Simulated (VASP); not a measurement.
# Lattice of NbAs2 across functionals and dispersion corrections, part 2 of 3

How close do the usual functionals, with and without dispersion, come to the cell of NbAs2? The start is a cell from a database of measured crystal structures.

VASP 6.6.1, plane waves and PAW; the level of theory is named at each step.

So far. Step 2 (Relaxation with LDA): It ends with a largest force of 0.009 eV/Å and a pressure of 0.05 GPa. The volume lies -3.1 % from that of the database's start, which holds the thermal and zero-point expansion of its experiment. LDA is known to overbind. The conventional cell has a = 9.299, b = 3.345 and c = 7.729 Å.

The database entry behind the starting cell differs from later determinations by our own check (b about 0.4 % long), so it need not match the best structure at ambient conditions.

**3. Relaxation with PBEsol**

This step: PBEsol; plane waves and PAW (Nb_sv, As) (VASP 6.6.1).

PBEsol restores the gradient expansion of exchange and is tuned for the cells of solids.

Contents of INCAR:

```
SYSTEM = NbAs2
PREC = Accurate
ENCUT = 520
EDIFF = 1E-06
NELM = 100
ISMEAR = -1
SIGMA = 0.05
LREAL = .FALSE.
ALGO = Normal
GGA = PS
NBANDS = 29
LASPH = .TRUE.
LORBIT = 11
LWAVE = .FALSE.
LCHARG = .FALSE.
KPAR = 4
IBRION = 2
NSW = 60
ISIF = 3
EDIFFG = -0.01
```

Contents of POSCAR:

```
NbAs2
1.0
    4.6840000000     -1.6980000000      0.0000000000
    4.6840000000      1.6980000000      0.0000000000
   -3.8309299028      0.0000000000      6.7932596800
Nb As
2 4
Direct
    0.1574000000      0.1574000000      0.1965000000
    0.8426000000      0.8426000000      0.8035000000
    0.4059000000      0.4059000000      0.1084000000
    0.5941000000      0.5941000000      0.8916000000
    0.8600000000      0.8600000000      0.4720000000
    0.1400000000      0.1400000000      0.5280000000
```

Contents of KPOINTS:

```
Automatic mesh
0
Gamma
6 6 3
0 0 0
```

The projector-augmented-wave data sets are Nb_sv and As (PBE family, release 64).

Run with:

```sh
$ mpirun -np 4 vasp_std
```

The program printed:

```text
[banner, memory and clock lines left out]
running    4 mpi-ranks, on    1 nodes
 distrk:  each k-point on    1 cores,    4 groups
 distr:  one band on    1 cores,    1 groups

 POSCAR found type information on POSCAR NbAs
 POSCAR found :  2 types and       6 ions
 [... a notice as in an earlier step ...]

 LDA part: xc-table for (Slater+PW92), standard interpolation
 POSCAR, INCAR and KPOINTS ok, starting setup
 FFT: planning ... GRIDC
 FFT: planning ... GRID_SOFT
 FFT: planning ... GRID
 WAVECAR not read
 entering main loop
       N       E                     dE             d eps       ncg     rms          rms(c)
DAV:   1     0.404221239914E+03    0.40422E+03   -0.23095E+04  1972   0.151E+03
DAV:   2    -0.102952595853E+02   -0.41452E+03   -0.40231E+03  2505   0.504E+02
DAV:   3    -0.447735355155E+02   -0.34478E+02   -0.33562E+02  3240   0.110E+02
DAV:   4    -0.477224837110E+02   -0.29489E+01   -0.29337E+01  3176   0.278E+01
DAV:   5    -0.478018068710E+02   -0.79323E-01   -0.79130E-01  3231   0.451E+00    0.116E+01
DAV:   6    -0.461684144037E+02    0.16334E+01   -0.12241E+01  3096   0.195E+01    0.404E+00
DAV:   7    -0.459292217226E+02    0.23919E+00   -0.17439E+00  3198   0.724E+00    0.277E+00
DAV:   8    -0.458852292417E+02    0.43992E-01   -0.19242E-01  2848   0.305E+00    0.749E-01
DAV:   9    -0.458851344806E+02    0.94761E-04   -0.32557E-02  3569   0.104E+00    0.388E-01
DAV:  10    -0.458848838879E+02    0.25059E-03   -0.64335E-03  3168   0.549E-01    0.713E-02
DAV:  11    -0.458848460845E+02    0.37803E-04   -0.54778E-04  3352   0.167E-01    0.303E-02
DAV:  12    -0.458848456947E+02    0.38976E-06   -0.58121E-05  2683   0.478E-02    0.630E-03
DAV:  13    -0.458848448624E+02    0.83230E-06   -0.58770E-06  2288   0.170E-02
   1 F= -.45884845E+02 E0= -.45881913E+02  d E =-.458848E+02
 curvature:   0.00 expect dE= 0.000E+00 dE for cont linesearch  0.000E+00
 trial: gam= 0.00000 g(F)=  0.659E-02 g(S)=  0.588E-01 ort = 0.000E+00 (trialstep = 0.100E+01)
 search vector abs. value=  0.654E-01
 bond charge predicted
       N       E                     dE             d eps       ncg     rms          rms(c)
DAV:   1    -0.462381894829E+02   -0.35334E+00   -0.13236E+01  2625   0.366E+01    0.470E+00
DAV:   2    -0.459564876854E+02    0.28170E+00   -0.16501E+00  3146   0.114E+01    0.184E+00
DAV:   3    -0.458803789795E+02    0.76109E-01   -0.13451E-01  3080   0.224E+00    0.767E-01
DAV:   4    -0.458716273242E+02    0.87517E-02   -0.10413E-01  3870   0.181E+00    0.547E-01
DAV:   5    -0.458743039935E+02   -0.26767E-02   -0.39831E-03  2392   0.442E-01    0.328E-01
DAV:   6    -0.458770348604E+02   -0.27309E-02   -0.93092E-03  3662   0.494E-01    0.342E-02
DAV:   7    -0.458770687375E+02   -0.33877E-04   -0.49283E-04  2699   0.143E-01    0.312E-02
DAV:   8    -0.458770710640E+02   -0.23265E-05   -0.30248E-05  3286   0.407E-02    0.196E-02
DAV:   9    -0.458770741092E+02   -0.30452E-05   -0.81117E-06  2454   0.235E-02    0.666E-03
DAV:  10    -0.458770732911E+02    0.81805E-06   -0.83027E-07  1476   0.969E-03
   2 F= -.45877073E+02 E0= -.45874146E+02  d E =0.777157E-02
[...]
3 F= -.45899735E+02 E0= -.45896805E+02  d E =-.148904E-01
[...]
4 F= -.45901722E+02 E0= -.45898829E+02  d E =-.198645E-02
[...]
5 F= -.45901744E+02 E0= -.45898858E+02  d E =-.200862E-02
[...]
6 F= -.45902048E+02 E0= -.45899187E+02  d E =-.304307E-03
[...]
7 F= -.45902050E+02 E0= -.45899191E+02  d E =-.306348E-03
[...]
8 F= -.45902050E+02 E0= -.45899191E+02  d E =-.306056E-03
 curvature:  -0.80 expect dE=-0.535E-04 dE for cont linesearch -0.763E-07
 trial: gam= 0.10414 g(F)=  0.482E-04 g(S)=  0.189E-04 ort =-0.840E-05 (trialstep = 0.935E+00)
 search vector abs. value=  0.734E-04
 bond charge predicted
       N       E                     dE             d eps       ncg     rms          rms(c)
DAV:   1    -0.459020540758E+02   -0.37969E-05   -0.84131E-03  2214   0.785E-01    0.245E-02
DAV:   2    -0.459020978424E+02   -0.43767E-04   -0.60714E-04  2396   0.196E-01    0.127E-02
DAV:   3    -0.459020967905E+02    0.10519E-05   -0.25615E-05  3242   0.369E-02    0.687E-03
DAV:   4    -0.459020958761E+02    0.91435E-06   -0.18256E-06  1579   0.131E-02
   9 F= -.45902096E+02 E0= -.45899228E+02  d E =-.458923E-04
 trial-energy change:   -0.000046  1 .order   -0.000046   -0.000062   -0.000031
 step:   1.8462(harm=  1.8462)  dis= 0.00188  next Energy=   -45.902111 (dE=-0.612E-04)
 reached required accuracy - stopping structural energy minimisation
```

The job ended after 3 min (4 MPI ranks of AMD EPYC 9R14 (Zen 4), shared host; peak memory 1.4 GiB).

Parts of OUTCAR (step 3):

```text
The static configuration has the point symmetry C_2h.

 Found     34 irreducible k-points:

   NELECT =      46.0000    total number of electrons

 E-fermi :   8.2476

 k-point     1 :       0.0000    0.0000    0.0000
  band No.  band energies     occupation
    ...
     19       6.5056      2.00000
     20       6.5685      2.00000
     21       7.1733      2.00000
     22       7.4776      2.00000
     23       8.0562      1.95742
     24       9.1486      0.00000
     25       9.5729      0.00000
     26      10.4132      0.00000
     27      11.1999      0.00000
     28      11.2806      0.00000
    ...

 k-point     2 :       0.1667    0.0000    0.0000
  band No.  band energies     occupation
    ...
     19       6.1548      2.00000
     20       6.4816      2.00000
     21       6.8001      2.00000
     22       6.9862      2.00000
     23       7.8809      1.99869
     24       9.4271      0.00000
     25       9.4728      0.00000
     26      10.2447      0.00000
     27      10.6233      0.00000
     28      11.2395      0.00000
    ...

  Total        0.0193334      0.0142690     -0.0151624      0.0000000      0.0000000     -0.0130437
  in kB        0.2913102      0.2150003     -0.2284629      0.0000000      0.0000000     -0.1965377
  external PRESSURE =       0.0926159 kB  Pullay stress =       0.0000000 kB

  energy-cutoff  :      520.00
  volume of cell :      106.33
      direct lattice vectors                 reciprocal lattice vectors
     4.673574404 -1.679952268  0.003183891     0.106943404 -0.297627504  0.060317854
     4.673574404  1.679952268  0.003183891     0.106943404  0.297627504  0.060317854
    -3.817799023  0.000000000  6.768948112    -0.000100605  0.000000000  0.147676698

 POSITION                                       TOTAL-FORCE (eV/Angst)
 -----------------------------------------------------------------------------------
      0.72080      0.00000      1.32576        -0.008318      0.000000     -0.000387
      4.80855      0.00000      5.44955         0.008318      0.000000      0.000387
      3.37355      0.00000      0.73635        -0.006685      0.000000     -0.003109
      2.15580      0.00000      6.03896         0.006685      0.000000      0.003109
      6.22555      0.00000      3.19840         0.002034      0.000000     -0.006900
     -0.69620      0.00000      3.57692        -0.002034      0.000000      0.006900
 -----------------------------------------------------------------------------------
    total drift:                                0.000000      0.000000     -0.000000

  FREE ENERGIE OF THE ION-ELECTRON SYSTEM (eV)
  ---------------------------------------------------
  free  energy   TOTEN  =       -45.9020958761 eV

  energy  without entropy=      -45.8963594679  energy(sigma->0) =      -45.89922767

 total charge
# of ion       s       p       d       tot
------------------------------------------
    1        2.161   6.022   2.487  10.670
    2        2.161   6.022   2.487  10.670
    3        1.227   1.521   0.058   2.807
    4        1.227   1.521   0.058   2.807
    5        1.239   1.495   0.065   2.799
    6        1.239   1.495   0.065   2.799
--------------------------------------------------
tot          9.255  18.077   5.221  32.553

[... 8 parts as in an earlier step ...]

[... 5 further parts left out ...]
```

The PAW data sets were made with PBE, which is usual practice but a small mismatch for other functionals.

Relaxation path:

| step | energy less that of the first step (eV) | largest force (eV/Å) | pressure (GPa) | volume (Å³) |
| --- | --- | --- | --- | --- |
| 1 | 0.0000 | 0.2392 | -2.23 | 108.06 |
| 2 | 0.0078 | 0.2343 | 3.37 | 104.18 |
| 3 | -0.0149 | 0.0849 | 0.19 | 106.30 |
| 4 | -0.0169 | 0.0397 | -0.01 | 106.38 |
| 5 | -0.0169 | 0.0346 | -0.04 | 106.39 |
| 6 | -0.0172 | 0.0203 | 0.00 | 106.33 |
| 7 | -0.0172 | 0.0199 | 0.00 | 106.33 |
| 8 | -0.0172 | 0.0195 | 0.01 | 106.33 |
| 9 | -0.0173 | 0.0083 | 0.01 | 106.33 |

| cell as run | before | after | change |
| --- | --- | --- | --- |
| a (Å) | 4.982 | 4.966 | -0.3 % |
| b (Å) | 4.982 | 4.966 | -0.3 % |
| c (Å) | 7.799 | 7.771 | -0.4 % |
| γ (°) | 39.85 | 39.54 | -0.8 % |
| volume (Å³/atom) | 18.01 | 17.72 | -1.6 % |

The atoms that moved most (Å, as changes of fractional coordinates times the final cell):

| atom | dx | dy | dz | length |
| --- | --- | --- | --- | --- |
| As5 | -0.011 | 0.000 | -0.002 | 0.011 |
| As6 | 0.011 | 0.000 | 0.002 | 0.011 |
| As4 | 0.007 | 0.000 | 0.000 | 0.007 |
| As3 | -0.007 | 0.000 | 0.000 | 0.007 |
| Nb1 | 0.000 | 0.000 | -0.005 | 0.005 |
| Nb2 | 0.000 | 0.000 | 0.005 | 0.005 |

The relaxed structure:

```xyz
6
Lattice="4.6736 -1.6800 0.0032 4.6736 1.6800 0.0032 -3.8178 0.0000 6.7689" Properties=species:S:1:pos:R:3 pbc="T T T"
Nb    0.7208    0.0000    1.3258
Nb    4.8086    0.0000    5.4496
As    3.3735    0.0000    0.7364
As    2.1558    0.0000    6.0390
As    6.2256    0.0000    3.1984
As   -0.6962    0.0000    3.5769
```

Numbers from this step:

```yaml
free_energy_toten: -45.90 eV
energy_at_zero_smearing: -45.90 eV
fermi_energy: 8.248 eV
pressure: 0.009262 GPa
scf_cycles_over_all_ionic_steps: 57
```

It ends at 17.72 Å³/atom, -1.6 % from the start, with 0.01 GPa left. The conventional cell has a = 9.347, b = 3.360 and c = 7.771 Å.

**4. Relaxation with r2SCAN**

This step: r2SCAN; plane waves and PAW (Nb_sv, As) (VASP 6.6.1).

r2SCAN adds the kinetic-energy density, costs more than a GGA and is run with LASPH.

INCAR, as its differences from that of step 3:

```diff
@@ -9,5 +9,5 @@
 ALGO = Normal
-GGA = PS
+METAGGA = R2SCAN
+LASPH = .TRUE.
 NBANDS = 29
-LASPH = .TRUE.
 LORBIT = 11
```

POSCAR is that of step 3.

KPOINTS is that of step 3.

Run with:

```sh
$ mpirun -np 4 vasp_std
```

The program printed:

```text
[banner, memory and clock lines left out]
running    4 mpi-ranks, on    1 nodes
[...]
[... a notice as in an earlier step ...]

 LDA part: xc-table for (None), standard interpolation
 POSCAR, INCAR and KPOINTS ok, starting setup
[...]
entering main loop
       N       E                     dE             d eps       ncg     rms          rms(c)
DAV:   1     0.341906689050E+03    0.34191E+03   -0.23860E+04  1972   0.156E+03
DAV:   2    -0.879437165577E+02   -0.42985E+03   -0.41710E+03  2523   0.523E+02
DAV:   3    -0.124580398906E+03   -0.36637E+02   -0.35672E+02  3272   0.114E+02
DAV:   4    -0.128255678835E+03   -0.36753E+01   -0.36526E+01  3192   0.297E+01
[...]
DAV:  11    -0.112179417087E+03   -0.18913E-03   -0.34807E-04  2689   0.147E-01    0.365E-02
DAV:  12    -0.112179421297E+03   -0.42100E-05   -0.48883E-05  3496   0.453E-02    0.849E-03
DAV:  13    -0.112179422037E+03   -0.73975E-06   -0.65155E-06  2419   0.201E-02
   1 F= -.11217942E+03 E0= -.11217708E+03  d E =-.112179E+03
[... from here on, the cycles between the ionic steps are left out ...]
   2 F= -.11218146E+03 E0= -.11217909E+03  d E =-.204175E-02
   3 F= -.11218451E+03 E0= -.11218214E+03  d E =-.508683E-02
   4 F= -.11218728E+03 E0= -.11218495E+03  d E =-.277080E-02
   5 F= -.11218752E+03 E0= -.11218522E+03  d E =-.301233E-02
   6 F= -.11218779E+03 E0= -.11218550E+03  d E =-.266227E-03
   7 F= -.11218783E+03 E0= -.11218556E+03  d E =-.312349E-03
   8 F= -.11218798E+03 E0= -.11218567E+03  d E =-.145752E-03
   9 F= -.11218798E+03 E0= -.11218566E+03  d E =-.147909E-03
  10 F= -.11218800E+03 E0= -.11218567E+03  d E =-.136126E-04
 trial-energy change:   -0.000014  1 .order   -0.000016   -0.000041    0.000009
 step:   0.9378(harm=  0.9378)  dis= 0.00066  next Energy=  -112.187999 (dE=-0.171E-04)
 reached required accuracy - stopping structural energy minimisation
```

The job ended after 15 min (4 MPI ranks; peak memory 1.4 GiB).

From OUTCAR (step 4):

```text
  Total       -0.0433906     -0.0040956     -0.0151401      0.0000000      0.0000000     -0.0030808
  in kB       -0.6363700     -0.0600661     -0.2220457      0.0000000      0.0000000     -0.0451836
  external PRESSURE =      -0.3061606 kB  Pullay stress =       0.0000000 kB

 POSITION                                       TOTAL-FORCE (eV/Angst)
 -----------------------------------------------------------------------------------
      0.72018      0.00000      1.34048        -0.004922      0.000000     -0.003505
      4.81257      0.00000      5.47258         0.004922      0.000000      0.003505
      3.39588      0.00000      0.71200        -0.001180      0.000000     -0.000564
      2.13687      0.00000      6.10106         0.001180      0.000000      0.000564
      6.24669      0.00000      3.20581        -0.001169      0.000000     -0.002579
     -0.71394      0.00000      3.60725         0.001169      0.000000      0.002579
 -----------------------------------------------------------------------------------
    total drift:                                0.000000      0.000000     -0.000000

  FREE ENERGIE OF THE ION-ELECTRON SYSTEM (eV)
  ---------------------------------------------------
  free  energy   TOTEN  =      -112.1879950668 eV

  energy  without entropy=     -112.1833391527  energy(sigma->0) =     -112.18566711

[... 2 parts as in an earlier step ...]

[... 2 further parts left out ...]
[key lines of the parts left out:]
E-fermi :   7.9787
```

The gap is read on the k-mesh alone, so it is an upper bound where the band edges lie off the mesh. The gap is under twice the smearing width, so the edge states are partly filled and the run can't tell a small gap from a semimetal.

Step by step:

| step | energy less that of the first step (eV) | largest force (eV/Å) | pressure (GPa) | volume (Å³) |
| --- | --- | --- | --- | --- |
| 1 | 0.0000 | 0.1670 | 1.14 | 108.06 |
| 2 | -0.0020 | 0.1720 | -1.34 | 110.08 |
| 3 | -0.0051 | 0.1691 | -0.29 | 109.19 |
| 4 | -0.0079 | 0.0650 | -0.07 | 109.19 |
| 5 | -0.0081 | 0.0393 | 0.02 | 109.18 |
| 6 | -0.0084 | 0.0300 | -0.02 | 109.22 |
| 7 | -0.0084 | 0.0243 | -0.04 | 109.24 |
| 8 | -0.0086 | 0.0121 | 0.03 | 109.18 |
| 9 | -0.0086 | 0.0119 | 0.04 | 109.17 |
| 10 | -0.0086 | 0.0060 | -0.03 | 109.24 |

| cell as run | before | after | change |
| --- | --- | --- | --- |
| a (Å) | 4.982 | 4.991 | +0.2 % |
| b (Å) | 4.982 | 4.991 | +0.2 % |
| c (Å) | 7.799 | 7.837 | +0.5 % |
| α (°) | 117.50 | 117.55 | +0.0 % |
| β (°) | 117.50 | 117.55 | +0.0 % |
| γ (°) | 39.85 | 40.01 | +0.4 % |
| volume (Å³/atom) | 18.01 | 18.21 | +1.1 % |

The atoms that moved most (Å, as changes of fractional coordinates times the final cell):

| atom | dx | dy | dz | length |
| --- | --- | --- | --- | --- |
| As4 | -0.006 | 0.000 | 0.022 | 0.023 |
| As3 | 0.006 | 0.000 | -0.022 | 0.023 |
| As5 | -0.004 | 0.000 | -0.004 | 0.006 |
| As6 | 0.004 | 0.000 | 0.004 | 0.006 |

Final coordinates:

```xyz
6
Lattice="4.6896 -1.7073 -0.0076 4.6896 1.7073 -0.0076 -3.8465 0.0000 6.8282" Properties=species:S:1:pos:R:3 pbc="T T T"
Nb    0.7202    0.0000    1.3405
Nb    4.8126    0.0000    5.4726
As    3.3959    0.0000    0.7120
As    2.1369    0.0000    6.1011
As    6.2467    0.0000    3.2058
As   -0.7139    0.0000    3.6072
```

It ends at 18.21 Å³/atom, +1.1 % from the start, with -0.03 GPa left. The conventional cell has a = 9.379, b = 3.415 and c = 7.837 Å.

(Part 2 of 3 ends here.)

[Lines on the potential files, build, host, timing and source positions are cut from VASP's logs without a mark.]

[Logs are printed without paths, hosts, clocks, repeated set-up lines and the standing remarks that a program may print on its own settings, such as how far it seeks lower states.]

[Hosts, paths, dates, database ids (printed as entryN), source tags and the programs' standing remarks are cut or masked in the printed files.]

[A measured line is paired with the nearest computed mode of its activity, which favours agreement.]

[In band tables of VASP the shares of atoms and orbitals are scaled to a sum of 1 inside the atoms' spheres.]
